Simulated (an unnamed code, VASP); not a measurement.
# ZnF2: VASP beside the unnamed code, part 2 of 2

Aim: how closely do two programs agree when they are given the same cell, functional and k mesh? Of the first pair: The structure shown is the start of the unnamed-code relaxation below; VASP solves that cell, so the two are compared at the walk's first step.

VASP 6.6.1 and the unnamed code.

So far: The starting structure; the unnamed code: relaxation, PBE; VASP: single point, PBE, start cell, pair 1.

## 3. VASP: single point, PBE, start cell, pair 1 (continued)

Level of this step: PBE; plane waves and PAW (Zn, F) (VASP).

Numbers of over 12 decimals in the logs are rounded to 6 here.

OUTCAR, selected parts (step 3):

```text
ion  position               nearest neighbor table
   1  0.000  0.000  0.336-   3 1.71   2 1.71   3 1.71   2 1.71
   2  0.500  0.000  0.372-   1 1.71   1 1.71
   3  0.000  0.500  0.300-   1 1.71   1 1.71

  LATTYP: Found a simple tetragonal cell.
 ALAT       =     2.7806750000
 C/A-ratio  =    10.0009648736

 Subroutine GETGRP returns: Found  8 space group operations
 (whereof  4 operations were pure point group operations)

The static configuration has the point symmetry C_2v.
 The point group associated with its full space group is D_2d.

 Found     15 irreducible k-points:

   k-points           NKPTS =     15   k-points in BZ     NKDIM =     15   number of bands    NBANDS=     19

   dimension x,y,z NGX =    24 NGY =   24 NGZ =  210
   dimension x,y,z NGXF=    48 NGYF=   48 NGZF=  420

   ENCUT  =  520.0 eV  38.22 Ry    6.18 a.u.   5.17  5.17 51.71*2*pi/ulx,y,z

   NELECT =      26.0000    total number of electrons

 k-points in reciprocal lattice and weights: Automatic mesh
   0.00000000  0.00000000  0.00000000       0.016
   0.12500000  0.00000000  0.00000000       0.062
   0.25000000  0.00000000  0.00000000       0.062
   0.37500000  0.00000000  0.00000000       0.062
   0.50000000  0.00000000  0.00000000       0.031
   0.12500000  0.12500000  0.00000000       0.062
   0.25000000  0.12500000  0.00000000       0.125
   0.37500000  0.12500000  0.00000000       0.125
   0.50000000  0.12500000  0.00000000       0.062
[...]
0.50000000  0.37500000  0.00000000       0.062
   0.50000000  0.50000000  0.00000000       0.016

 dipolmoment           0.000000      0.000000      0.000000 electrons x Angstroem

 average (electrostatic) potential at core
       1 -42.9333       2 -85.3491       3 -85.3491

 E-fermi :  -4.5843

 k-point     1 :       0.0000    0.0000    0.0000
  band No.  band energies     occupation
    ...
      9      -9.8866      2.00000
     10      -9.1255      2.00000
     11      -7.3032      2.00000
     12      -6.7642      2.00000
     13      -6.7642      2.00000
     14      -2.4043      0.00000
     15       0.3969      0.00000
     16       1.0552      0.00000
     17       1.3050      0.00000
     18       1.4440      0.00000
    ...

 k-point     2 :       0.1250    0.0000    0.0000
  band No.  band energies     occupation
    ...
      9      -9.4295      2.00000
     10      -9.2125      2.00000
     11      -7.3361      2.00000
     12      -7.0428      2.00000
     13      -6.8052      2.00000
     14      -1.9171      0.00000
     15       0.7376      0.00000
     16       1.3553      0.00000
     17       1.5984      0.00000
     18       1.7593      0.00000
    ...

 k-point     3 :       0.2500    0.0000    0.0000
  band No.  band energies     occupation
    ...
      9      -9.4967      2.00000
     10      -8.8673      2.00000
     11      -7.5648      2.00000
     12      -7.4188      2.00000
     13      -6.9279      2.00000
     14      -0.6914      0.00000
     15       1.6570      0.00000
     16       2.2485      0.00000
     17       2.4730      0.00000
     18       2.6828      0.00000
    ...

  Total       13.9027442     13.9027442     11.0265772      0.0000000      0.0000000      0.0000000
  in kB      103.5901628    103.5901628     82.1596739      0.0000000      0.0000000      0.0000000
  external PRESSURE =      96.4466665 kB  Pullay stress =       0.0000000 kB

  energy-cutoff  :      520.00
  volume of cell :      215.03
      direct lattice vectors                 reciprocal lattice vectors
     2.780675000  0.000000000  0.000000000     0.359624911  0.000000000  0.000000000
     0.000000000  2.780675000  0.000000000     0.000000000  0.359624911  0.000000000
     0.000000000  0.000000000 27.809433000     0.000000000  0.000000000  0.035959022

 POSITION                                       TOTAL-FORCE (eV/Angst)
 -----------------------------------------------------------------------------------
      0.00000      0.00000      9.33375         0.000000      0.000000      0.000000
      1.39034      0.00000     10.33611         0.000000      0.000000      5.549075
      0.00000      1.39034      8.33139         0.000000      0.000000     -5.549075
 -----------------------------------------------------------------------------------
    total drift:                                0.000749      0.000749      0.000006

  FREE ENERGIE OF THE ION-ELECTRON SYSTEM (eV)
  ---------------------------------------------------
  free  energy   TOTEN  =        -8.8782742870 eV

  energy  without entropy=       -8.8782742870  energy(sigma->0) =       -8.87827429

 vacuum level on the upper side and lower side of the slab         1.167         1.167

 total charge
# of ion       s       p       d       tot
------------------------------------------
    1        0.531   0.833  10.170  11.534
    2        1.741   4.446   0.000   6.187
    3        1.741   4.446   0.000   6.187
--------------------------------------------------
tot          4.013   9.725  10.170  23.908

[... 3 further parts left out ...]
```

## 4. Comparison

Known differences besides the potentials themselves: the unnamed code cuts the interaction across the vacuum, VASP repeats the sheet with a dipole correction (LDIPOL); the cutoff is 420 eV in the unnamed code and 520 eV in VASP. Total energies have different zeros and are not compared.

Forces (eV/Å; atoms numbered as in POSCAR):

```tsv
atom	unnamed code x, y, z	VASP x, y, z
Zn1	0.000, 0.000, 0.000	0.000, 0.000, 0.000
F2	0.000, 0.000, 5.294	0.000, 0.000, 5.549
F3	0.000, 0.000, -5.294	0.000, 0.000, -5.549
```

The forces differ by 120 meV/Å r.m.s., which is 4.6 % of the r.m.s. force of 2.616 eV/Å (both taken over all components). Where the cell holds vacuum, a pressure given here is an average over it and none of the material.

## 5. The unnamed code: relaxation, PBE

This run makes the geometry at which the two programs are then compared.

The structure compared here is the end of the unnamed-code relaxation.

This is the run of step 2 again, met here at its other cell.

## 6. VASP: single point, PBE, relaxed cell, pair 2

The same cell, functional, mesh and smearing now go to VASP, with its own data sets.

INCAR reads:

```
SYSTEM = ZnF2
PREC = Accurate
ENCUT = 520
EDIFF = 1E-06
NELM = 120
ISMEAR = -1
SIGMA = 0.05
LREAL = .FALSE.
ALGO = Normal
GGA = PE
NBANDS = 19
LORBIT = 11
LWAVE = .FALSE.
LCHARG = .FALSE.
ISIF = 2
LDIPOL = .TRUE.
IDIPOL = 3
DIPOL = 0.5 0.5 0.336
LVHAR = .TRUE.
LASPH = .TRUE.
GGA_COMPAT = .FALSE.
EFERMI = MIDGAP
NELMDL = -8
KPAR = 2
```

POSCAR reads:

```
ZnF2
1.0
    3.4058883806      0.0000000000      0.0000000000
    0.0000000000      3.4058883806      0.0000000000
    0.0000000000      0.0000000000     27.8094325312
Zn F
1 2
Direct
    0.0000000000      0.0000000000      0.3356325229
    0.5000000000      0.0000000000      0.3686299991
    0.0000000000      0.5000000000      0.3026350466
```

KPOINTS reads:

```
Automatic mesh
0
Gamma
8 8 1
0 0 0
```

The projector-augmented-wave data sets are Zn and F (PBE family, release 64).

On the command line:

```bash
mpirun -np 2 vasp_std
```

Log:

```text
[... set-up lines as in an earlier step ...]
 entering main loop
       N       E                     dE             d eps       ncg     rms          rms(c)
DAV:   1     0.224189036596E+03    0.22419E+03   -0.99536E+03   602   0.102E+03
DAV:   2     0.184116123211E+02   -0.20578E+03   -0.19698E+03   794   0.245E+02
DAV:   3    -0.123873133557E+02   -0.30799E+02   -0.30734E+02   671   0.116E+02
DAV:   4    -0.129708795385E+02   -0.58357E+00   -0.58327E+00   704   0.187E+01
[...]
DAV:  20    -0.112111113045E+02   -0.91894E-05   -0.32251E-06   605   0.564E-02    0.205E-03
DAV:  21    -0.112111135793E+02   -0.22748E-05   -0.85552E-07   558   0.157E-02    0.210E-03
DAV:  22    -0.112111140460E+02   -0.46667E-06   -0.43940E-07   570   0.206E-02
   1 F= -.11211114E+02 E0= -.11211114E+02  d E =-.491973E-20
```

Hardware: 2 MPI ranks of Intel Xeon Platinum 8259CL at 2.50GHz (Skylake/Cascade Lake), shared host.

Parts of OUTCAR (step 6):

```text
  Total        0.2287995      0.2287995      0.0647661      0.0000000      0.0000000      0.0000000
  in kB        1.1363517      1.1363517      0.3216662      0.0000000      0.0000000      0.0000000
  external PRESSURE =       0.8647899 kB  Pullay stress =       0.0000000 kB

 POSITION                                       TOTAL-FORCE (eV/Angst)
 -----------------------------------------------------------------------------------
      0.00000      0.00000      9.33375         0.000000      0.000000      0.000000
      1.70294      0.00000     10.25139         0.000000      0.000000      0.079551
      0.00000      1.70294      8.41611         0.000000      0.000000     -0.079551
 -----------------------------------------------------------------------------------
    total drift:                               -0.000000      0.000000      0.000055

  FREE ENERGIE OF THE ION-ELECTRON SYSTEM (eV)
  ---------------------------------------------------
  free  energy   TOTEN  =       -11.2111140460 eV

  energy  without entropy=      -11.2111140460  energy(sigma->0) =      -11.21111405

[... 1 part as in an earlier step ...]

[... 2 further parts left out ...]
[key lines of the parts left out:]
E-fermi :  -5.7367
```

## 7. Differences

Compared:

```tsv
quantity	unnamed code	VASP	difference
gap on the k mesh (eV)	4.454	4.409	+0.045
```

Forces (eV/Å; atoms numbered as in POSCAR):

```tsv
atom	unnamed code x, y, z	VASP x, y, z
Zn1	0.000, 0.000, 0.000	0.000, 0.000, 0.000
F2	0.000, 0.000, -0.001	0.000, 0.000, 0.080
F3	0.000, 0.000, 0.001	0.000, 0.000, -0.080
```

The forces differ by 38 meV/Å r.m.s., where the r.m.s. force is 0.000 eV/Å in the unnamed code and 0.038 eV/Å in VASP: the atoms lie near their places of rest in the unnamed code, so a percentage would say little (all taken over all components). A gap on the mesh is an upper bound, since the band edges may lie between its points. Where the cell holds vacuum, a pressure given here is an average over it and none of the material.

## 8. Summary of results

| Property | Result |
| --- | --- |
| r.m.s. force difference (single point, PBE, start cell, pair 1) | 4.6 % of the r.m.s. force |
| r.m.s. force difference (single point, PBE, relaxed cell, pair 2) | 38 meV/Å |
| difference in gap on the k mesh (single point, PBE, relaxed cell, pair 2) | 0.045 eV |

In words: The r.m.s. force difference is 38 meV/Å (single point, PBE, relaxed cell, pair 2), beyond the 12 meV/Å picked in this series as the mark of a large difference. What causes the difference of the single point, PBE, start cell, pair 1 pair stays open here. What causes the difference of the single point, PBE, relaxed cell, pair 2 pair stays open here. How closely two codes agree says nothing of how well the functional describes the real material.

[Lines on the potential files, build, host, timing and source positions are cut from VASP's logs without a mark.]

[Logs are printed without paths, hosts, clocks, repeated set-up lines and the standing remarks that a program may print on its own settings, such as how far it seeks lower states.]

[Hosts, paths, dates, database ids (printed as entryN), source tags and the programs' standing remarks are cut or masked in the printed files.]

[VASP runs that did not converge can be left out without a line of their own.]
